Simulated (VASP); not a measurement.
**Adsorption of H2Se on the (1 1 1) face of GaSb**

Wanted: the adsorption energy and geometry of H2Se on the (1 1 1) face of GaSb. The molecule starts over a hollow site, tilted. The start is a cell from a database of measured crystal structures.

Method: PBE; plane waves and PAW (Sb, Ga), in the first sound run; inputs show where later runs differ, in VASP 6.6.1.

The database entry behind the starting cell differs from later determinations by our own check (about 0.4 % long), so it need not match the best structure at ambient conditions.

## Step 1: The starting structure

The cell holds 16 atoms: 8 Sb and 8 Ga. Cell: a = 8.652 Å, b = 8.652 Å, c = 24.111 Å, α = 90.0°, β = 90.0°, γ = 120.0°. It derives from GaSb. the (1 1 1) slab of GaSb, cut from the database cell. Vacuum lies along c.

## Step 2: Surface relaxation

The free atoms relax, while those held by selective dynamics keep their cut positions.

Input file INCAR:

```
SYSTEM = GaSb
PREC = Normal
ENCUT = 300
EDIFF = 1E-05
NELM = 120
ISMEAR = 0
SIGMA = 0.05
LREAL = Auto
ALGO = Fast
GGA = PE
NBANDS = 48
LORBIT = 11
LWAVE = .FALSE.
LCHARG = .FALSE.
NCORE = 4
IBRION = 2
NSW = 40
ISIF = 2
EDIFFG = -0.03
POTIM = 0.4
MAXMIX = 40
IDIPOL = 3
LDIPOL = .TRUE.
DIPOL = 0.5 0.5 0.431
```

Input file POSCAR:

```
GaSb
1.0
    8.6521585746      0.0000000000      0.0000000000
   -4.3260792873      7.4929891232      0.0000000000
    0.0000000000      0.0000000000     24.1114861836
Sb Ga
8 8
Selective dynamics
Direct
    0.5000000000      0.0000000000      0.3392574000  F F F
    0.5000000000      0.5000000000      0.3392574000  F F F
    0.0000000000      0.0000000000      0.3392574000  F F F
    0.0000000000      0.5000000000      0.3392574000  F F F
    0.6666666700      0.8333333300      0.4857530900  T T T
    0.6666666700      0.3333333300      0.4857530900  T T T
    0.1666666700      0.8333333300      0.4857530900  T T T
    0.1666666700      0.3333333300      0.4857530900  T T T
    0.1666666700      0.8333333300      0.3758813200  F F F
    0.1666666700      0.3333333300      0.3758813200  F F F
    0.6666666700      0.8333333300      0.3758813200  F F F
    0.6666666700      0.3333333300      0.3758813200  F F F
    0.3333333300      0.6666666700      0.5223770200  T T T
    0.3333333300      0.1666666700      0.5223770200  T T T
    0.8333333300      0.6666666700      0.5223770200  T T T
    0.8333333300      0.1666666700      0.5223770200  T T T
```

Input file KPOINTS:

```
Automatic mesh
0
Gamma
2 2 1
0 0 0
```

PAW data sets: Sb and Ga (PBE family, release 64).

On the command line:

```console
> mpirun -np 4 vasp_std
```

Output:

```text
[banner, memory and clock lines left out]
running    4 mpi-ranks, on    1 nodes
 distrk:  each k-point on    4 cores,    1 groups
 distr:  one band on    4 cores,    1 groups

 POSCAR found type information on POSCAR SbGa
 POSCAR found :  2 types and      16 ions
 LDA part: xc-table for (Slater+PW92), standard interpolation
 POSCAR, INCAR and KPOINTS ok, starting setup
 FFT: planning ... GRIDC
 FFT: planning ... GRID_SOFT
 FFT: planning ... GRID
 WAVECAR not read
 entering main loop
       N       E                     dE             d eps       ncg     rms          rms(c)
DAV:   1     0.308280781584E+03    0.30828E+03   -0.13074E+04   192   0.578E+02
DAV:   2    -0.166836895274E+02   -0.32496E+03   -0.31310E+03   296   0.133E+02
DAV:   3    -0.532795145667E+02   -0.36596E+02   -0.36044E+02   224   0.477E+01
DAV:   4    -0.545198956853E+02   -0.12404E+01   -0.12378E+01   256   0.108E+01
DAV:   5    -0.545564613038E+02   -0.36566E-01   -0.36551E-01   264   0.210E+00    0.102E+01
RMM:   6    -0.534295254005E+02    0.11269E+01   -0.20242E+00   193   0.254E+00    0.585E+00
RMM:   7    -0.535701334216E+02   -0.14061E+00   -0.12012E+00   192   0.207E+00    0.416E+00
RMM:   8    -0.528423322191E+02    0.72780E+00   -0.41925E-01   193   0.188E+00    0.777E-01
RMM:   9    -0.528798834386E+02   -0.37551E-01   -0.19539E-01   196   0.971E-01    0.125E+00
RMM:  10    -0.527865711079E+02    0.93312E-01   -0.24551E-02   203   0.487E-01    0.212E-01
RMM:  11    -0.527846026795E+02    0.19684E-02   -0.10088E-02   209   0.267E-01    0.106E-01
RMM:  12    -0.527845901949E+02    0.12485E-04   -0.44974E-03   198   0.144E-01    0.998E-02
RMM:  13    -0.527842236085E+02    0.36659E-03   -0.21377E-03   196   0.104E-01    0.775E-02
RMM:  14    -0.527855799955E+02   -0.13564E-02   -0.80447E-04   192   0.652E-02    0.808E-02
RMM:  15    -0.527866810557E+02   -0.11011E-02   -0.64444E-04   196   0.521E-02    0.301E-02
RMM:  16    -0.527873269509E+02   -0.64590E-03   -0.94421E-05   158   0.267E-02    0.127E-02
RMM:  17    -0.527876468707E+02   -0.31992E-03   -0.32888E-05   146   0.160E-02    0.558E-03
RMM:  18    -0.527878996626E+02   -0.25279E-03   -0.21952E-05   133   0.107E-02    0.158E-02
RMM:  19    -0.527879528098E+02   -0.53147E-04   -0.65705E-06   131   0.645E-03    0.250E-03
RMM:  20    -0.527879836296E+02   -0.30820E-04   -0.23607E-06   108   0.408E-03    0.506E-03
RMM:  21    -0.527879909578E+02   -0.73282E-05   -0.68466E-07    73   0.295E-03
   1 F= -.52787991E+02 E0= -.52772516E+02  d E =-.527880E+02
 curvature:   0.00 expect dE= 0.000E+00 dE for cont linesearch  0.000E+00
 trial: gam= 0.00000 g(F)=  0.154E+00 g(S)=  0.000E+00 ort = 0.000E+00 (trialstep = 0.100E+01)
 search vector abs. value=  0.154E+00
 bond charge predicted
       N       E                     dE             d eps       ncg     rms          rms(c)
DAV:   1    -0.529153263715E+02   -0.12734E+00   -0.15271E+00   224   0.391E+00    0.510E-01
RMM:   2    -0.529157823148E+02   -0.45594E-03   -0.10644E-01   192   0.851E-01    0.298E-01
RMM:   3    -0.529144946566E+02    0.12877E-02   -0.20492E-02   192   0.410E-01    0.113E-01
RMM:   4    -0.529153639802E+02   -0.86932E-03   -0.52708E-03   208   0.204E-01    0.103E-01
RMM:   5    -0.529154384890E+02   -0.74509E-04   -0.80526E-04   228   0.885E-02    0.105E-01
RMM:   6    -0.529152595530E+02    0.17894E-03   -0.80994E-05   177   0.271E-02    0.100E-01
RMM:   7    -0.529153979148E+02   -0.13836E-03   -0.15207E-03   222   0.621E-02    0.221E-01
RMM:   8    -0.529158703678E+02   -0.47245E-03   -0.64291E-03   276   0.135E-01    0.115E-01
RMM:   9    -0.529158420464E+02    0.28321E-04   -0.60867E-05   164   0.233E-02    0.106E-01
RMM:  10    -0.529157235986E+02    0.11845E-03   -0.11024E-04   168   0.208E-02    0.633E-02
RMM:  11    -0.529156727566E+02    0.50842E-04   -0.12559E-04   171   0.187E-02    0.277E-02
RMM:  12    -0.529156901699E+02   -0.17413E-04   -0.11723E-05   126   0.778E-03    0.195E-02
RMM:  13    -0.529157047627E+02   -0.14593E-04   -0.16093E-05   129   0.771E-03    0.852E-03
RMM:  14    -0.529157247790E+02   -0.20016E-04   -0.33803E-06    98   0.447E-03    0.385E-03
RMM:  15    -0.529157337716E+02   -0.89926E-05   -0.16226E-06    84   0.317E-03
   2 F= -.52915734E+02 E0= -.52902220E+02  d E =-.127743E+00
[... from here on, the cycles between the ionic steps are left out ...]
   3 F= -.53043423E+02 E0= -.53034369E+02  d E =-.255432E+00
   4 F= -.53070345E+02 E0= -.53063292E+02  d E =-.282354E+00
   5 F= -.53108212E+02 E0= -.53099402E+02  d E =-.320221E+00
   6 F= -.53109279E+02 E0= -.53101011E+02  d E =-.321288E+00
   7 F= -.53109166E+02 E0= -.53100674E+02  d E =-.321175E+00
   8 F= -.53112413E+02 E0= -.53103675E+02  d E =-.324754E-02
   9 F= -.53120584E+02 E0= -.53111297E+02  d E =-.114186E-01
  10 F= -.53132922E+02 E0= -.53123283E+02  d E =-.237560E-01
 curvature: -11.83 expect dE=-0.562E-02 dE for cont linesearch -0.562E-02
 ZBRENT: increasing intervall
 opt :  41.9650  next Energy=   -53.142323 (dE=-0.332E-01)
 bond charge predicted
       N       E                     dE             d eps       ncg     rms          rms(c)
DAV:   1    -0.531157990890E+02    0.17115E-01   -0.43023E+00   192   0.591E+00    0.602E-01
RMM:   2    -0.531368621047E+02   -0.21063E-01   -0.27676E-01   192   0.136E+00    0.283E-01
RMM:   3    -0.531388629462E+02   -0.20008E-02   -0.36748E-02   195   0.537E-01    0.876E-02
RMM:   4    -0.531394693515E+02   -0.60641E-03   -0.66944E-03   202   0.229E-01    0.358E-02
RMM:   5    -0.531397142869E+02   -0.24494E-03   -0.12706E-03   215   0.110E-01    0.145E-02
RMM:   6    -0.531397883304E+02   -0.74044E-04   -0.17521E-04   181   0.449E-02    0.107E-02
RMM:   7    -0.531397863028E+02    0.20277E-05   -0.63269E-05   155   0.236E-02
  11 F= -.53139786E+02 E0= -.53131856E+02  d E =-.306205E-01
 curvature: -19.81 expect dE=-0.438E-04 dE for cont linesearch -0.379E-04
 trial: gam= 0.00000 g(F)=  0.221E-05 g(S)=  0.000E+00 ort =-0.582E-04 (trialstep = 0.992E+01)
 search vector abs. value=  0.221E-05
 reached required accuracy - stopping structural energy minimisation
```

Run time: 82 s. Hardware: 4 MPI ranks of Intel Xeon 6975P-C (Granite Rapids), shared host; peak memory 0.95 GiB.

The logs omit lines about the potential files and the build; timing stands in the text.

OUTCAR, selected parts (step 2):

```text
ion  position               nearest neighbor table
   1  0.500  0.000  0.339-   9 2.65  12 2.65  11 2.65
   2  0.500  0.500  0.339-  10 2.65  11 2.65  12 2.65
   3  0.000  0.000  0.339-  11 2.65  10 2.65   9 2.65
   4  0.000  0.500  0.339-  12 2.65   9 2.65  10 2.65
   5  0.667  0.833  0.486-  11 2.65  15 2.65  13 2.65  16 2.65
   6  0.667  0.333  0.486-  12 2.65  16 2.65  14 2.65  15 2.65
   7  0.167  0.833  0.486-   9 2.65  13 2.65  15 2.65  14 2.65
   8  0.167  0.333  0.486-  10 2.65  14 2.65  16 2.65  13 2.65
   9  0.167  0.833  0.376-   1 2.65   4 2.65   7 2.65   3 2.65
  10  0.167  0.333  0.376-   2 2.65   3 2.65   8 2.65   4 2.65
  11  0.667  0.833  0.376-   3 2.65   2 2.65   5 2.65   1 2.65
  12  0.667  0.333  0.376-   4 2.65   1 2.65   6 2.65   2 2.65
  13  0.333  0.667  0.522-   7 2.65   5 2.65   8 2.65
  14  0.333  0.167  0.522-   8 2.65   6 2.65   7 2.65
  15  0.833  0.667  0.522-   5 2.65   7 2.65   6 2.65
  16  0.833  0.167  0.522-   6 2.65   8 2.65   5 2.65

  LATTYP: Found a hexagonal cell.
 ALAT       =     8.6521585746
 C/A-ratio  =     2.7867596249

 Subroutine GETGRP returns: Found  6 space group operations
 (whereof  6 operations were pure point group operations)

The static configuration has the point symmetry C_3v.

 Found      2 irreducible k-points:

   k-points           NKPTS =      2   k-points in BZ     NKDIM =      2   number of bands    NBANDS=     48

   dimension x,y,z NGX =    40 NGY =   40 NGZ =  108
   dimension x,y,z NGXF=    80 NGYF=   80 NGZF=  216

   ENCUT  =  300.0 eV  22.05 Ry    4.70 a.u.  12.22 12.22 34.05*2*pi/ulx,y,z

   NELECT =      64.0000    total number of electrons

 k-points in reciprocal lattice and weights: Automatic mesh
   0.00000000  0.00000000  0.00000000       0.250
   0.50000000  0.00000000  0.00000000       0.750

 dipolmoment           0.000000      0.000000     -0.544716 electrons x Angstroem

 average (electrostatic) potential at core
       1 -93.7215       2 -93.7215       3 -93.7215       4 -93.7215       5 -94.7328
       6 -94.7328       7 -94.7328       8 -94.7328       9 -19.1223      10 -19.1223
      11 -19.1223      12 -19.1223      13 -20.0548      14 -20.0548      15 -20.0548
      16 -20.0548

 E-fermi :  -1.7030

 k-point     1 :       0.0000    0.0000    0.0000
  band No.  band energies     occupation
    ...
     29      -2.9331      2.00000
     30      -2.9331      2.00000
     31      -1.7372      1.66764
     32      -1.7372      1.66763
     33      -1.6863      0.63859
     34      -1.4014      0.00000
     35      -1.4014      0.00000
     36      -1.4014      0.00000
     37      -0.8248      0.00000
     38      -0.6492      0.00000
    ...

 k-point     2 :       0.5000    0.0000    0.0000
  band No.  band energies     occupation
    ...
     28      -2.8586      2.00000
     29      -2.5171      2.00000
     30      -2.5171      2.00000
     31      -2.2500      2.00000
     32      -2.2500      2.00000
     33      -1.6022      0.00436
     34      -1.6022      0.00436
     35      -1.0978      0.00000
     36      -1.0978      0.00000
     37      -0.3173      0.00000
    ...

  Total        8.1597512      8.1597512     -0.3068317     -0.0000000      0.0000000      0.0000000
  in kB        8.3634208      8.3634208     -0.3144903     -0.0000000      0.0000000      0.0000000
  external PRESSURE =       5.4707838 kB  Pullay stress =       0.0000000 kB

  energy-cutoff  :      300.00
  volume of cell :     1563.16
      direct lattice vectors                 reciprocal lattice vectors
     8.652158575  0.000000000  0.000000000     0.115578094  0.066729044  0.000000000
    -4.326079287  7.492989123  0.000000000     0.000000000  0.133458088  0.000000000
     0.000000000  0.000000000 24.111486184     0.000000000  0.000000000  0.041474009

 POSITION                                       TOTAL-FORCE (eV/Angst)
 -----------------------------------------------------------------------------------
      4.32608      0.00000      8.18000        -0.000000      0.000000      0.075327
      2.16304      3.74649      8.18000        -0.000000      0.000000      0.075327
      0.00000      0.00000      8.18000        -0.000000      0.000000      0.075327
     -2.16304      3.74649      8.18000        -0.000000      0.000000      0.075327
      2.16304      6.24416     11.97194         0.000000     -0.000000     -0.002334
      4.32608      2.49766     11.97194         0.000000     -0.000000     -0.002334
     -2.16304      6.24416     11.97194         0.000000     -0.000000     -0.002334
      0.00000      2.49766     11.97194        -0.000000     -0.000000     -0.002334
     -2.16304      6.24416      9.06306        -0.000000      0.000000     -0.070014
      0.00000      2.49766      9.06306        -0.000000      0.000000     -0.070014
      2.16304      6.24416      9.06306        -0.000000      0.000000     -0.070014
      4.32608      2.49766      9.06306        -0.000000      0.000000     -0.070014
     -0.00000      4.99533     12.72324        -0.000000     -0.000000     -0.002980
      2.16304      1.24883     12.72324         0.000000      0.000000     -0.002980
      4.32608      4.99533     12.72324         0.000000      0.000000     -0.002980
      6.48912      1.24883     12.72324         0.000000      0.000000     -0.002980
 -----------------------------------------------------------------------------------
    total drift:                               -0.000036      0.000019     -0.128729

  FREE ENERGIE OF THE ION-ELECTRON SYSTEM (eV)
  ---------------------------------------------------
  free  energy   TOTEN  =       -53.1397863028 eV

  energy  without entropy=      -53.1239264648  energy(sigma->0) =      -53.13185638

 reached required accuracy - stopping structural energy minimisation

 vacuum level on the upper side and lower side of the slab         1.349         2.871

 total charge
# of ion       s       p       d       tot
------------------------------------------
    1        1.164   1.274   0.019   2.457
    2        1.164   1.274   0.019   2.457
    3        1.164   1.274   0.019   2.457
    4        1.164   1.274   0.019   2.457
    5        1.157   1.304   0.026   2.487
    6        1.157   1.304   0.026   2.487
    7        1.157   1.304   0.026   2.487
    8        1.157   1.304   0.026   2.487
    9        1.135   1.034   0.080   2.250
   10        1.135   1.034   0.080   2.250
   11        1.135   1.034   0.080   2.250
   12        1.135   1.034   0.080   2.250
   13        1.181   0.987   0.073   2.240
   14        1.181   0.987   0.073   2.240
   15        1.181   0.987   0.073   2.240
   16        1.181   0.987   0.073   2.240
--------------------------------------------------
tot         18.545  18.398   0.794  37.736
```

CONTCAR:

```
GaSb
   1.00000000000000
     8.6521585745999996    0.0000000000000000    0.0000000000000000
    -4.3260792872999998    7.4929891232000001    0.0000000000000000
     0.0000000000000000    0.0000000000000000   24.1114861836000003
  Sb              Ga
     8     8
Selective dynamics
Direct
     0.5000000000000000    0.0000000000000000    0.3392574000000010   F   F   F
     0.5000000000000000    0.5000000000000000    0.3392574000000010   F   F   F
     0.0000000000000000    0.0000000000000000    0.3392574000000010   F   F   F
     0.0000000000000000    0.5000000000000000    0.3392574000000010   F   F   F
     0.6666666699999979    0.8333333300000021    0.4965245142396774   T   T   T
     0.6666666699999979    0.3333333300000021    0.4965245142396774   T   T   T
     0.1666666699999979    0.8333333300000021    0.4965245142396774   T   T   T
     0.1666666699999979    0.3333333300000021    0.4965245142396774   T   T   T
     0.1666666699999979    0.8333333300000021    0.3758813199999977   F   F   F
     0.1666666699999979    0.3333333300000021    0.3758813199999977   F   F   F
     0.6666666699999979    0.8333333300000021    0.3758813199999977   F   F   F
     0.6666666699999979    0.3333333300000021    0.3758813199999977   F   F   F
     0.3333333300000021    0.6666666699999979    0.5276838946163959   T   T   T
     0.3333333300000021    0.1666666699999979    0.5276838946163959   T   T   T
     0.8333333300000021    0.6666666699999979    0.5276838946163959   T   T   T
     0.8333333300000021    0.1666666699999979    0.5276838946163959   T   T   T
```

The gap is read on the k-mesh alone, so it is an upper bound where the band edges lie off the mesh. The gap is under twice the smearing width, so the edge states are partly filled and the run can't tell a small gap from a semimetal. The data set Ga keeps the semicore shell frozen, which is cheaper and a little less accurate. The run keeps the 6 symmetry operations of its start, so it cannot find a distortion of lower symmetry.

The steps of the relaxation:

```
step  energy less that of the first step (eV)  largest force (eV/Å)
   1                                   0.0000                0.9841
   2                                  -0.1277                0.6612
   3                                  -0.2554                0.3194
   4                                  -0.2824                0.2421
   5                                  -0.3202                0.0930
   6                                  -0.3213                0.1086
   7                                  -0.3212                0.1020
   8                                  -0.3244                0.0952
   9                                  -0.3326                0.0867
  10                                  -0.3449                0.0533
  11                                  -0.3518                0.0030
```

The atoms that moved most (Å):

```
atom     dx     dy     dz  length
 Sb8  0.000  0.000  0.260   0.260
 Sb7  0.000  0.000  0.260   0.260
 Sb6  0.000  0.000  0.260   0.260
 Sb5  0.000  0.000  0.260   0.260
Ga13  0.000  0.000  0.128   0.128
Ga14  0.000  0.000  0.128   0.128
Ga15  0.000  0.000  0.128   0.128
Ga16  0.000  0.000  0.128   0.128
```

Final coordinates:

```xyz
16
Lattice="8.6522 0.0000 0.0000 -4.3261 7.4930 0.0000 0.0000 0.0000 24.1115" Properties=species:S:1:pos:R:3
Sb    4.3261    0.0000    8.1800
Sb    2.1630    3.7465    8.1800
Sb    0.0000    0.0000    8.1800
Sb   -2.1630    3.7465    8.1800
Sb    2.1630    6.2442   11.9719
Sb    4.3261    2.4977   11.9719
Sb   -2.1630    6.2442   11.9719
Sb    0.0000    2.4977   11.9719
Ga   -2.1630    6.2442    9.0631
Ga    0.0000    2.4977    9.0631
Ga    2.1630    6.2442    9.0631
Ga    4.3261    2.4977    9.0631
Ga    0.0000    4.9953   12.7232
Ga    2.1630    1.2488   12.7232
Ga    4.3261    4.9953   12.7232
Ga    6.4891    1.2488   12.7232
```

A gap read on the k-mesh alone can miss the band edges.

Numbers from this step:

| Property | Result |
| --- | --- |
| electronic cycles | 117 |
| electrons | 64 |
| free energy (TOTEN) | -53.1398 eV |
| energy at zero smearing | -53.1319 eV |
| Fermi energy | -1.703 eV |
| metallic | no |
| dipole moment | 0, 0, -0.5447 e·Å |
| gap on the k-mesh | 0.05090 eV |
| least direct gap on the k-mesh | 0.05090 eV |

The run ended after 11 ionic steps, 0.352 eV below its first step, once the forces on the free atoms met EDIFFG = -0.03.

VASP counts the dipole in electrons times Å, so a positive number points the physical dipole along −c.

[end of part 1 of 7]

[Lines on the potential files, build, host, timing and source positions are cut from VASP's logs without a mark.]

[Logs are printed without paths, hosts, clocks, repeated set-up lines and the standing remarks that a program may print on its own settings, such as how far it seeks lower states.]

[Hosts, paths, dates, database ids (printed as entryN), source tags and the programs' standing remarks are cut or masked in the printed files.]

[Runs that stopped without an error message from VASP are left out.]

[In band tables of VASP the shares of atoms and orbitals are scaled to a sum of 1 inside the atoms' spheres.]
